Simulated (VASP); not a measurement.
# TlCuF3 (Pmm2) in VASP: a series of runs

The runs below take TlCuF3 through single point, with PBEsol.

All numbers are computed with VASP 6.6.1; they aren't measurements. Logs are shortened: lines on timing, memory, paths and dates and some standing lists are left out, and cuts for length are marked.

## 1. The cell of the first run

Symmetry: Pmm2, No. 25, orthorhombic system. The conventional cell has a = 4.076 Å, b = 4.091 Å, c = 4.091 Å, α = 90.00°, β = 90.00°, γ = 90.00°. Within 3.7 Å of Tl (site symmetry mm2) lie 12 F at 2.75 to 3.04 Å and 8 Cu at 3.43 to 3.66 Å. Cu (site symmetry mm2) has 6 F at 2.04 to 2.05 Å within 2.7 Å. F (site symmetry mm2) has 2 Cu at 2.04 Å and 2 Tl at 2.75 Å and 8 F at 2.89 Å within 2.9 Å. Within 2.9 Å of F (site symmetry mm2) lie 2 Cu at 2.05 Å and 2 Tl at 2.75 Å and 8 F at 2.89 Å. Within 2.7 Å of F (site symmetry mm2) lie 2 Cu at 2.05 Å.

## 2. Single point, PBEsol

INCAR

```
SYSTEM = TlCuF3
PREC     = Accurate       ! precision mode
ENCUT    = 520            ! plane-wave cutoff, eV
EDIFF    = 1E-7           ! SCF threshold, eV
ISMEAR   = -1             ! smearing method
SIGMA    = 0.1            ! smearing width, eV
LREAL    = .False.        ! projectors in reciprocal space
LASPH    = .True.         ! aspherical terms in the spheres
NELM     = 80             ! most SCF steps
ALGO     = Normal         ! electronic algorithm
ISIF     = 2              ! what is computed and relaxed
LWAVE    = .False.        ! write WAVECAR
LCHARG   = .False.        ! write CHGCAR
GGA      = PS             ! functional
NBANDS   = 30             ! bands
```

KPOINTS

```
regular mesh
0
Gamma
  6 6 6
  0 0 0
```

POSCAR

```
TlCuF3
1.0
    4.0905170000      0.0000000000      0.0000000000
    0.0000000000      4.0905170000      0.0000000000
    0.0000000000      0.0000000000      4.0763290000
Tl Cu F
1 1 3
Direct
    0.5000000000      0.4511064249      0.5000000000
    0.0000000000      0.0000000000      0.0000000000
    0.0000000000      0.0000000000      0.5000000000
    0.5000000000      0.0000000000      0.0000000000
    0.0000000000      0.5000000000      0.0000000000
```

Potentials or basis: VASP PAW PBE potentials, release 64 (Tl_d, Cu, F).

The run is started by

```
$ cat potpaw_PBE.64/Tl_d/POTCAR potpaw_PBE.64/Cu/POTCAR potpaw_PBE.64/F/POTCAR > POTCAR
$ mpirun -np 1 vasp_std > vasp.out
```

OUTCAR:

```text
SYSTEM = TlCuF3
   PREC = Accurate
   ENCUT = 520
   EDIFF = 1E-7
   ISMEAR = -1
   LREAL = .False.
   LASPH = .True.
   NELM = 80
   ISIF = 2
   GGA = PS

 ion  position               nearest neighbor table
   1  0.500  0.451  0.500-   4 2.75   4 2.75   3 2.75   3 2.75   5 2.89   5 2.89   5 2.89   5 2.89
                             2 3.43   2 3.43   2 3.43   2 3.43
   2  0.000  0.000  0.000-   3 2.04   3 2.04   5 2.05   4 2.05   5 2.05   4 2.05   1 3.43   1 3.43
                             1 3.43   1 3.43
   3  0.000  0.000  0.500-   2 2.04   2 2.04   1 2.75   1 2.75
   4  0.500  0.000  0.000-   2 2.05   2 2.05   1 2.75   1 2.75
   5  0.000  0.500  0.000-   2 2.05   2 2.05   1 2.89   1 2.89   1 2.89   1 2.89

  LATTYP: Found a simple tetragonal cell.
 ALAT       =     4.0905170000
 C/A-ratio  =     0.9965314898

  Lattice vectors:

 A1 = (   4.0905170000,   0.0000000000,   0.0000000000)
 A2 = (   0.0000000000,   4.0905170000,   0.0000000000)
 A3 = (   0.0000000000,   0.0000000000,   4.0763290000)

Analysis of symmetry for initial positions (statically):
=====================================================================
 Subroutine PRICEL returns:
 Original cell was already a primitive cell.

 Routine SETGRP: Setting up the symmetry group for a
 simple tetragonal supercell.

 Subroutine GETGRP returns: Found  4 space group operations
 (whereof  4 operations were pure point group operations)
 out of a pool of 16 trial point group operations.

The static configuration has the point symmetry C_2v.

Analysis of symmetry for dynamics (positions and initial velocities):
=====================================================================
 Subroutine PRICEL returns:
 Original cell was already a primitive cell.

 Routine SETGRP: Setting up the symmetry group for a
 simple tetragonal supercell.

 Subroutine GETGRP returns: Found  4 space group operations
 (whereof  4 operations were pure point group operations)
 out of a pool of 16 trial point group operations.

The dynamic configuration has the point symmetry C_2v.

 Subroutine INISYM returns: Found  4 space group operations
 (whereof  4 operations are pure point group operations),
 and found     1 'primitive' translations

----------------------------------------------------------------------------------------

                                     Primitive cell

  volume of cell :      68.2065

  direct lattice vectors                    reciprocal lattice vectors
     4.090517000  0.000000000  0.000000000     0.244467875  0.000000000  0.000000000
     0.000000000  4.090517000  0.000000000     0.000000000  0.244467875  0.000000000
     0.000000000  0.000000000  4.076329000     0.000000000  0.000000000  0.245318766

  length of vectors
     4.090517000  4.090517000  4.076329000     0.244467875  0.244467875  0.245318766

  position of ions in fractional coordinates (direct lattice)
     0.500000000  0.451106425  0.500000000
     0.000000000  0.000000000  0.000000000
     0.000000000  0.000000000  0.500000000
     0.500000000  0.000000000  0.000000000
     0.000000000  0.500000000  0.000000000

  ion indices of the primitive-cell ions
   primitive index   ion index
                 1           1
                 2           2
                 3           3
                 4           4
                 5           5

----------------------------------------------------------------------------------------

 KPOINTS: regular mesh

Automatic generation of k-mesh.
 Grid dimensions read from file:
 generate k-points for:    6    6    6

 Generating k-lattice:

  Cartesian coordinates                     Fractional coordinates (reciprocal lattice)
     0.040744646  0.000000000  0.000000000     0.166666667  0.000000000  0.000000000
     0.000000000  0.040744646  0.000000000     0.000000000  0.166666667  0.000000000
     0.000000000  0.000000000  0.040886461     0.000000000  0.000000000  0.166666667

  Length of vectors
     0.040744646  0.040744646  0.040886461

  Shift w.r.t. Gamma in fractional coordinates (k-lattice)
     0.000000000  0.000000000  0.000000000

 Subroutine IBZKPT returns following result:
 ===========================================

 Found     64 irreducible k-points:

 Following reciprocal coordinates:
            Coordinates               Weight
  0.000000  0.000000  0.000000      1.000000
  0.166667  0.000000  0.000000      2.000000
  0.000000  0.166667  0.000000      2.000000
  0.333333  0.000000  0.000000      2.000000
  0.000000  0.333333  0.000000      2.000000
  0.500000  0.000000  0.000000      1.000000
[... 16 lines left out ...]
  0.000000  0.500000  0.166667      2.000000
  0.166667  0.166667  0.166667      8.000000
 [... further k-points ...]
   k-points           NKPTS =     64   k-points in BZ     NKDIM =     64   number of bands    NBANDS=     30
   number of dos      NEDOS =    301   number of ions     NIONS =      5
   total plane-waves  NPLWV =  27000
   dimension x,y,z NGX =    30 NGY =   30 NGZ =   30
   dimension x,y,z NGXF=    60 NGYF=   60 NGZF=   60
   ions per type =               1   1   3
   NGX,Y,Z   is equivalent  to a cutoff of  12.19, 12.19, 12.23 a.u.
   NGXF,Y,Z  is equivalent  to a cutoff of  24.39, 24.39, 24.47 a.u.
 SYSTEM =  TlCuF3
   PREC   = accura    normal or accurate (medium, high low for compatibility)
   ISTART =      0    job   : 0-new  1-cont  2-samecut
   ICHARG =      2    charge: 1-file 2-atom 10-const
   ISPIN  =      1    spin polarized calculation?
   LNONCOLLINEAR =      F non collinear calculations
   LSORBIT =      F    spin-orbit coupling
   LASPH  =      T    aspherical Exc in radial PAW
   ENCUT  =  520.0 eV  38.22 Ry    6.18 a.u.   7.61  7.61  7.58*2*pi/ulx,y,z
   NELM   =     80;   NELMIN=  2; NELMDL= -5     # of ELM steps
   EDIFF  = 0.1E-06   stopping-criterion for ELM
   LREAL  =      F    real-space projection
   EDIFFG = 0.1E-05   stopping-criterion for IOM
   NSW    =      0    number of steps for IOM
   IBRION =     -1    ionic relax: 0-MD 1-quasi-New 2-CG
   NFREE  =      0    steps in history (QN), initial steepest desc. (CG)
   ISIF   =      2    stress and relaxation
   ISYM   =      2    0-nonsym 1-usesym 2-fastsym
   POTIM  = 0.5000    time-step for ionic-motion
   TEBEG  =    0.0;   TEEND  =   0.0 temperature during run
   PSTRESS=    0.0 pullay stress
   NELECT =      45.0000    total number of electrons
   NUPDOWN=      -1.0000    fix difference up-down
   EMIN   =  10.00;   EMAX   =-10.00  energy-range for DOS
   EFERMI =   0.00;   METHOD = LEGACY
   ISMEAR =    -1;   SIGMA  =   0.10  broadening in eV -4-tet -1-fermi 0-gaus
   EFERMI_NEDOS =   21; number of points for ismear=-14 and -15
   IALGO  =     38    algorithm
   IMIX   =      4    mixing-type and parameters
     AMIX     =   0.40;   BMIX     =  1.00
     AMIX_MAG =   1.60;   BMIX_MAG =  1.00
  volume/ion in A,a.u.               =      13.64        92.06
  Fermi-wavevector in a.u.,A,eV,Ry     =   1.425182  2.693204 27.635405  2.031145
  Thomas-Fermi vector in A             =   2.545594
   LORBIT       =      0    0 simple, 1 ext, 2 COOP (PROOUT), +10 PAW based schemes
   GGA     = PS    functional components
   LHFCALC =     F    Hartree Fock is set to
   AEXX    =    0.0000 exact exchange contribution
   IVDW    =     0    specifies the selected vdW correction
   LEPSILON=     F    determine dielectric tensor
   LRPA    =     F    only Hartree local field effects (RPA)
 non-spin polarized calculation
  energy-cutoff  :      520.00
  volume of cell :       68.21
 maximum number of plane-waves:      1856
   NGX = 15   NGY = 15   NGZ = 15

 number of electron      44.9999935 magnetization

 Free energy of the ion-electron system (eV)
  ---------------------------------------------------
  ext. energy  EPLUGINS =         0.00000000
  ---------------------------------------------------
  free energy    TOTEN  =       -20.81307452 eV

  energy without entropy =      -20.74485566  energy(sigma->0) =      -20.77896509

 E-fermi :   2.8151     XC(G=0): -10.8056

 val. band max:        2.6241114707   @ k =  -0.1667   0.5000   0.1667
 cond. band min:       2.8306063427   @ k =   0.3333   0.3333   0.5000
 fundamental gap:      0.2064948719
 Fermi energy:         2.8150848909

 k-point     1 :       0.0000    0.0000    0.0000
  band No.  band energies     occupation
      1     -19.6994      2.00000
      2     -19.0816      2.00000
      3     -19.0224      2.00000
      4      -6.0995      2.00000
      5      -6.0931      2.00000
      6      -6.0118      2.00000
[... 22 lines left out ...]
     29      14.0232      0.00000
     30      17.9877      0.00000

 k-point     2 :       0.1667    0.0000    0.0000
  band No.  band energies     occupation
      1     -19.6560      2.00000
      2     -19.1012      2.00000
      3     -19.0281      2.00000
      4      -6.1234      2.00000
      5      -6.0667      2.00000
      6      -6.0334      2.00000
[... 22 lines left out ...]
     29      15.2103      0.00000
     30      16.8422      0.00000

 k-point     3 :       0.0000    0.1667    0.0000
  band No.  band energies     occupation
      1     -19.6595      2.00000
      2     -19.0796      2.00000
      3     -19.0463      2.00000
      4      -6.1143      2.00000
      5      -6.0709      2.00000
      6      -6.0444      2.00000
[... 22 lines left out ...]
     29      15.2603      0.00000
     30      16.8384      0.00000

 k-point     4 :       0.3333    0.0000    0.0000
  band No.  band energies     occupation
      1     -19.5491      2.00000
      2     -19.1696      2.00000
      3     -19.0312      2.00000
      4      -6.1648      2.00000
      5      -6.0925      2.00000
      6      -6.0885      2.00000
[... 22 lines left out ...]
     29      15.6745      0.00000
     30      15.9099      0.00000

 k-point     5 :       0.0000    0.3333    0.0000
  band No.  band energies     occupation
      1     -19.5651      2.00000
      2     -19.1111      2.00000
      3     -19.0735      2.00000
      4      -6.1560      2.00000
      5      -6.1072      2.00000
      6      -6.1060      2.00000
[... 22 lines left out ...]
     29      15.7072      0.00000
     30      15.9283      0.00000
[... 526 lines left out ...]
     29      15.7388      0.00000
     30      15.7913      0.00000

 k-point    22 :       0.5000    0.0000    0.1667
  band No.  band energies     occupation
      1     -19.4340      2.00000
      2     -19.2260      2.00000
      3     -19.0524      2.00000
      4      -6.1588      2.00000
      5      -6.1228      2.00000
      6      -6.0995      2.00000
[... 22 lines left out ...]
     29      15.3232      0.00000
     30      15.5401      0.00000

 k-point    23 :       0.0000    0.5000    0.1667
  band No.  band energies     occupation
      1     -19.4677      2.00000
      2     -19.1518      2.00000
      3     -19.0928      2.00000
      4      -6.1572      2.00000
      5      -6.1324      2.00000
      6      -6.1140      2.00000
[... 22 lines left out ...]
     29      15.3459      0.00000
     30      15.4906      0.00000

 k-point    24 :       0.1667    0.1667    0.1667
  band No.  band energies     occupation
      1     -19.5766      2.00000
      2     -19.1162      2.00000
      3     -19.0559      2.00000
      4      -6.1015      2.00000
      5      -6.0931      2.00000
      6      -6.0626      2.00000
[... 22 lines left out ...]
     29      15.8268      0.00000
     30      15.9214      0.00000

 [... further k-points ...]

------------------------ aborting loop because EDIFF is reached ----------------------------------------

  FORCE on cell =-STRESS in cart. coord.  units (eV):
  Direction    XX          YY          ZZ          XY          YZ          ZX
  --------------------------------------------------------------------------------------
  -------------------------------------------------------------------------------------
  Total       -0.2053559     -0.3375828     -0.1424221      0.0000000      0.0000000      0.0000000
  in kB       -4.8238315     -7.9298564     -3.3455111      0.0000000      0.0000000      0.0000000
  external PRESSURE =      -5.3663997 kB  Pullay stress =       0.0000000 kB

 VOLUME and BASIS-vectors are now :
 -----------------------------------------------------------------------------
  energy-cutoff  :      520.00
  volume of cell :       68.21
      direct lattice vectors                 reciprocal lattice vectors
     4.090517000  0.000000000  0.000000000     0.244467875  0.000000000  0.000000000
     0.000000000  4.090517000  0.000000000     0.000000000  0.244467875  0.000000000
     0.000000000  0.000000000  4.076329000     0.000000000  0.000000000  0.245318766

 POSITION                                       TOTAL-FORCE (eV/Angst)
 -----------------------------------------------------------------------------------
      2.04526      1.84526      2.03816         0.000000      0.375933      0.000000
      0.00000      0.00000      0.00000         0.000000     -0.194315      0.000000
      0.00000      0.00000      2.03816         0.000000     -0.080314      0.000000
      2.04526      0.00000      0.00000         0.000000     -0.082920      0.000000
      0.00000      2.04526      0.00000         0.000000     -0.018385      0.000000
 -----------------------------------------------------------------------------------
    total drift:                                0.000000      0.000202      0.000001

  FREE ENERGIE OF THE ION-ELECTRON SYSTEM (eV)
  ---------------------------------------------------
  free  energy   TOTEN  =       -20.8130745218 eV

  energy  without entropy=      -20.7448556648  energy(sigma->0) =      -20.77896509
```

It took 3.1 min on 1 thread of Oxide Virtual Turin-like, shared host; peak memory 0.21 GiB.

Results:

| Item | Value |
| --- | --- |
| Free energy | -20.8131 eV |
| Pressure | -0.5 GPa |
| Largest force | 0.376 eV/Å |
| Band gap on the k mesh | zero (an odd number of electrons rules out a gap without spin polarisation) |

Forces in eV/Å, atoms in the order of the input:
```
Tl   0.000  0.376  0.000
Cu   0.000 -0.194  0.000
F    0.000 -0.080  0.000
F    0.000 -0.083  0.000
F    0.000 -0.018  0.000
```

Caveat: the PAW data sets were made with another functional, which shifts forces and pressure a little; spin-orbit coupling is left out, which moves the levels of the heavy elements; an odd number of electrons without spin polarisation forces a metal; a magnetic or distorted state may lie lower. With open d or f shells a metallic result of PBEsol can be an artefact of self-interaction; +U or a hybrid may open a gap.

## 3. Single point, PBEsol

INCAR

```
PREC = Accurate ; ENCUT = 520
EDIFF = 1E-6 ; ISMEAR = -1
SIGMA = 0.1 ; LREAL = False
LASPH = True ; NELM = 100
ALGO = Normal ; ISIF = 2
LWAVE = False ; LCHARG = False
GGA = PS ; NBANDS = 30
```

KPOINTS

```
regular mesh
0
Gamma
  6 6 6
```

Edit POSCAR of step 2 so:

```diff
@@ -8,3 +8,3 @@
 Direct
-    0.5000000000      0.4511064249      0.5000000000
+    0.5000000000      0.5488935751      0.5000000000
     0.0000000000      0.0000000000      0.0000000000
```

Potentials or basis: VASP PAW PBE potentials, release 64 (Tl_d, Cu, F).

The run is started by

```
$ cat potpaw_PBE.64/Tl_d/POTCAR potpaw_PBE.64/Cu/POTCAR potpaw_PBE.64/F/POTCAR > POTCAR
$ mpirun -np 1 vasp_std > vasp.out
```

Run time: 3.1 min. Hardware: 1 thread of Oxide Virtual Turin-like, shared host; peak memory 0.22 GiB.

The run converged. Its results:

| Quantity | Value |
| --- | --- |
| Free energy | -20.8131 eV |
| Pressure | -0.5 GPa |
| Largest force | 0.376 eV/Å |
| Band gap on the k mesh | zero (an odd number of electrons rules out a gap without spin polarisation) |

Forces in eV/Å, atoms in the order of the input:
```
Tl   0.000 -0.376  0.000
Cu   0.000  0.194  0.000
F    0.000  0.080  0.000
F    0.000  0.083  0.000
F    0.000  0.018  0.000
```

Stress tensor (GPa, compression positive):
```
-0.48  0.00  0.00
 0.00 -0.79  0.00
 0.00  0.00 -0.33
```

Levels at points of the mesh, in eV from the Fermi level:
```tsv
k point	band 19	band 20	band 21	band 22	band 23	band 24	band 25	band 26
(0.00, 0.00, 0.00)	-1.80	-1.80	-1.80	-1.53	-1.52	5.34	8.12	8.21
(0.50, 0.00, 0.00)	-1.52	-1.24	-1.24	-0.63	-0.55	3.63	7.86	7.88
(0.00, 0.50, 0.00)	-1.52	-1.23	-1.22	-0.69	-0.52	3.57	7.84	7.88
(0.50, 0.50, 0.00)	-1.23	-1.21	-1.16	-0.29	0.52	5.05	5.09	7.48
(0.00, 0.00, 0.50)	-1.52	-1.23	-1.23	-0.63	-0.53	3.62	7.84	7.86
(0.50, 0.00, 0.50)	-1.22	-1.22	-1.16	-0.30	0.53	5.08	5.10	7.50
(0.00, 0.50, 0.50)	-1.22	-1.21	-1.16	-0.30	0.54	5.07	5.09	7.45
(0.50, 0.50, 0.50)	-1.10	-1.10	-1.09	0.52	0.54	6.57	6.59	6.59
```

Caveat: the PAW data sets were made with another functional, which shifts forces and pressure a little; spin-orbit coupling is left out, which moves the levels of the heavy elements; an odd number of electrons without spin polarisation forces a metal; a magnetic or distorted state may lie lower.

The gap in the log of VASP goes by the Fermi energy; the results here count the filled bands.